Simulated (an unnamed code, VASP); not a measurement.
# Cross-check of AlP between VASP and the unnamed code, part 2 of 2

Wanted: the spread between two codes on one cell, functional and k mesh. The cell is taken from a series of runs on this material, whose earlier steps may have relaxed, scaled, displaced or heated it; both programs get it as it stands.

VASP 6.6.1 and the unnamed code.

So far: The starting structure; the unnamed code: zone-centre phonons, LDA, pair 1; VASP: zone-centre phonons, LDA, pair 1; Comparison.

## Step 5: VASP: zone-centre phonons, LDA, pair 2

Level of this step: LDA; plane waves and PAW (Al, P) (VASP).

Second derivatives magnify differences that forces hide, and they need a tight electronic threshold. The cell compared in this pair holds 40.80 Å³, against 40.64 Å³ for the pair before.

File INCAR:

```
SYSTEM = AlP
PREC = Accurate
ENCUT = 500
EDIFF = 1E-08
NELM = 120
ISMEAR = 0
SIGMA = 0.01
LREAL = .FALSE.
ALGO = Normal
GGA = CA
NBANDS = 10
LORBIT = 11
LWAVE = .FALSE.
LCHARG = .FALSE.
ISIF = 2
IBRION = 8
LASPH = .TRUE.
GGA_COMPAT = .FALSE.
EFERMI = MIDGAP
KPAR = 2
```

File POSCAR:

```
AlP
1.0
    0.0552945854      2.7703323901      2.6589102771
    2.7703323901      0.0552945854      2.6589102771
    2.8256269753      2.8256269753     -0.0000000002
Al P
1 1
Direct
    0.9968934865      0.9968934865      0.0031065135
    0.7531065135      0.7531065135      0.7468934865
```

File KPOINTS:

```
Automatic mesh
0
Gamma
12 12 12
0 0 0
```

Potentials, in the order of the species: Al and P (LDA family, release 64).

Launch:

```sh
> mpirun -np 2 vasp_std
```

Numbers of over 12 decimals in the logs are rounded to 6 here.

Output:

```text
[... set-up lines as in an earlier step ...]
 entering main loop
       N       E                     dE             d eps       ncg     rms          rms(c)
DAV:   1     0.101398315471E+02    0.10140E+02   -0.30876E+03  5680   0.591E+02
DAV:   2    -0.109833359431E+02   -0.21123E+02   -0.20174E+02  7186   0.901E+01
DAV:   3    -0.118168333104E+02   -0.83350E+00   -0.83207E+00  7064   0.182E+01
DAV:   4    -0.118228934397E+02   -0.60601E-02   -0.60593E-02  6952   0.184E+00
[...]
DAV:  12    -0.113899560271E+02    0.22232E-06   -0.10321E-06  6230   0.467E-03    0.221E-03
DAV:  13    -0.113899560393E+02   -0.12163E-07   -0.60177E-08  6418   0.154E-03    0.316E-04
DAV:  14    -0.113899560390E+02    0.26040E-09   -0.91254E-09  3356   0.449E-04
   1 F= -.11389956E+02 E0= -.11389956E+02  d E =0.000000E+00
 Linear response reoptimize wavefunctions to high precision
DAV:   1    -0.113899560389E+02    0.66393E-10   -0.12316E-09  4564   0.202E-04
DAV:   2    -0.113899560389E+02   -0.61959E-11   -0.72435E-11  3008   0.631E-05
 Linear response DOF=           4
 Linear response progress:
[...]
RMM:   9    -0.497742600031E-01    0.25890E-06    0.35473E-08 30248   0.601E-05    0.146E-05
RMM:  10    -0.497743039493E-01   -0.43946E-07   -0.19707E-08 31769   0.122E-05    0.795E-06
RMM:  11    -0.497743021730E-01    0.17763E-08    0.13513E-08 30292   0.522E-06    0.315E-06
 first order change of Fermi-energy   0.60956E-04
 force on displaced ion       2 direction 1 :  -9.874   0.324   0.001
 Linear response progress:
  Degree of freedom:   4/  4
       N       E                     dE             d eps       ncg     rms          rms(c)
RMM:   1    -0.497556439648E-01   -0.49756E-01    0.39157E-02 13094   0.147E+00
RMM:   2    -0.487610963621E-01    0.99455E-03   -0.10102E-03  8690   0.211E-01    0.110E-01
RMM:   3    -0.490032586984E-01   -0.24216E-03   -0.12687E-04  9032   0.555E-02    0.587E-02
RMM:   4    -0.494295976150E-01   -0.42634E-03   -0.84376E-05  9029   0.420E-02    0.134E-02
[...]
RMM:  10    -0.494243341597E-01    0.14742E-07    0.48109E-08 10041   0.110E-05    0.108E-05
RMM:  11    -0.494243136859E-01    0.20474E-07   -0.62221E-09  9708   0.839E-06    0.293E-06
RMM:  12    -0.494243202273E-01   -0.65415E-08   -0.28771E-08  8581   0.353E-06    0.714E-07
 first order change of Fermi-energy  -0.55085E+00
 force on displaced ion       2 direction 3 :  -0.000  -0.000  -9.665
 Linear response finished
```

OUTCAR, selected parts (step 5):

```text
  Total       -0.5825213     -0.5825213      0.0112874     -0.5989119      0.0000000      0.0000000
  in kB      -22.8769424    -22.8769424      0.4432839    -23.5206385      0.0000000      0.0000000
  external PRESSURE =     -15.1035336 kB  Pullay stress =       0.0000000 kB

 POSITION                                       TOTAL-FORCE (eV/Angst)
 -----------------------------------------------------------------------------------
      2.82563      2.82563      5.30130        -0.000000     -0.000000     -0.002164
      4.23844      4.23844      4.00489         0.000000      0.000000      0.002164
 -----------------------------------------------------------------------------------
    total drift:                               -0.000004     -0.000004      0.000003

[... 1 part as in an earlier step ...]

[... 1 further part left out ...]
```

## Step 6: unnamed code: zone-centre phonons, LDA, pair 2

The same cell, functional (in two slightly different forms) and mesh now go to the unnamed code, which takes its cutoff from its data sets.

The cell is taken from a series of runs on this material, whose earlier steps may have relaxed, scaled, displaced or heated it; both programs get it as it stands.

File input.yaml:

```yaml
crystal:
  lattice:
    - [0.0552945854, 2.7703323901, 2.6589102771]
    - [2.7703323901, 0.0552945854, 2.6589102771]
    - [2.8256269753, 2.8256269753, -2.0e-10]
  atoms:
    - { symbol: Al, position: [-0.0031065135, -0.0031065135, 0.0031065135] }
    - { symbol: P, position: [0.7531065135, 0.7531065135, 0.7468934865] }
kpoints:
  mp_grid: { grid: [12, 12, 12] }
hamiltonian:
  xc: lda
  pseudopotentials: { kind: paw, paw: { folder: soft_1 }, xc_functional: pbe }
scf:
  occupations: { method: fixed }
output:
  eigenvalues: true
phonons:
  method: dfpt
```

Launch:

```sh
> dft run input.yaml --threads 4 --pin off --max-ram 10240MiB --backend cpu --events-out ev --progress --plain --runs-dir out
```

Output:

```text
[...]
Crystal: 2 atoms, lattice volume = 40.797 Å³
Basis set: ecut = 420 eV, 797 PW (Γ), exchange–correlation on 54×54×54 points (8 copies of the dense FFT grid, shifted against one another)
Bands: 8, of which v1, the nominal top of the filled ones, is band 4 counted from 1 (3 counted from 0)
Symmetry: 4 space group operations
k-points: 476 of 1728 (irreducible under 2 space group operations, time reversal used)
[...]
SCF converged after 8 iterations
Free energy (F): -1240.017589 eV
[...]
Internal energy: -1240.017589 eV  (E = F + TS)
E sigma→0 (E₀):  -1240.017589 eV
Fermi energy:    4.944862 eV
[...]
--- Band table (eV; the first three rows and the last of 476) ---
[...]
ASR residual: 5.606e-5 → 0.000e0 eV/Å²; symmetrization residual: 4.541e-7 eV/Å²
  ASR residual per site (eV/Å²): 5.61e-5 4.99e-5
  Γ frequencies (cm⁻¹): 0.00 0.00 0.00 423.96 426.45 437.99
[...]
```

Elapsed: 13 s, on 4 threads of Arm Neoverse V2, shared host; peak memory 0.67 GiB.

## Step 7: Side by side

Both answers:

| quantity | unnamed code | VASP | difference |
| --- | --- | --- | --- |
| optical mode 1 (cm⁻¹) | 424.0 | 424.4 | -0.11 % |
| optical mode 2 (cm⁻¹) | 426.4 | 426.9 | -0.11 % |
| optical mode 3 (cm⁻¹) | 438.0 | 438.6 | -0.14 % |

Modes are paired by rising frequency, not by their patterns, so a pair may set unlike modes beside each other; they are those without the splitting of longitudinal modes.

## Step 8: Summary of results

```yaml
r_m_s_difference_of_the_optical_zone_centre_modes_each_program_s_sorted_by_frequency_zone_centre_phonons_lda_pair_1: 0.51 cm⁻¹
r_m_s_difference_of_the_optical_zone_centre_modes_each_program_s_sorted_by_frequency_zone_centre_phonons_lda_pair_2: 0.52 cm⁻¹
```

**Reading.** The r.m.s. difference of the optical zone-centre modes, each program's sorted by frequency is 0.51 cm⁻¹ (zone-centre phonons, LDA, pair 1). Such differences can come from data sets, numerical settings and the points named under the comparisons, not from the functional's error against experiment.

[Lines on the potential files, build, host, timing and source positions are cut from VASP's logs without a mark.]

[Logs are printed without paths, hosts, clocks, repeated set-up lines and the standing remarks that a program may print on its own settings, such as how far it seeks lower states.]

[Hosts, paths, dates, database ids (printed as entryN), source tags and the programs' standing remarks are cut or masked in the printed files.]

[VASP runs that did not converge can be left out without a line of their own.]
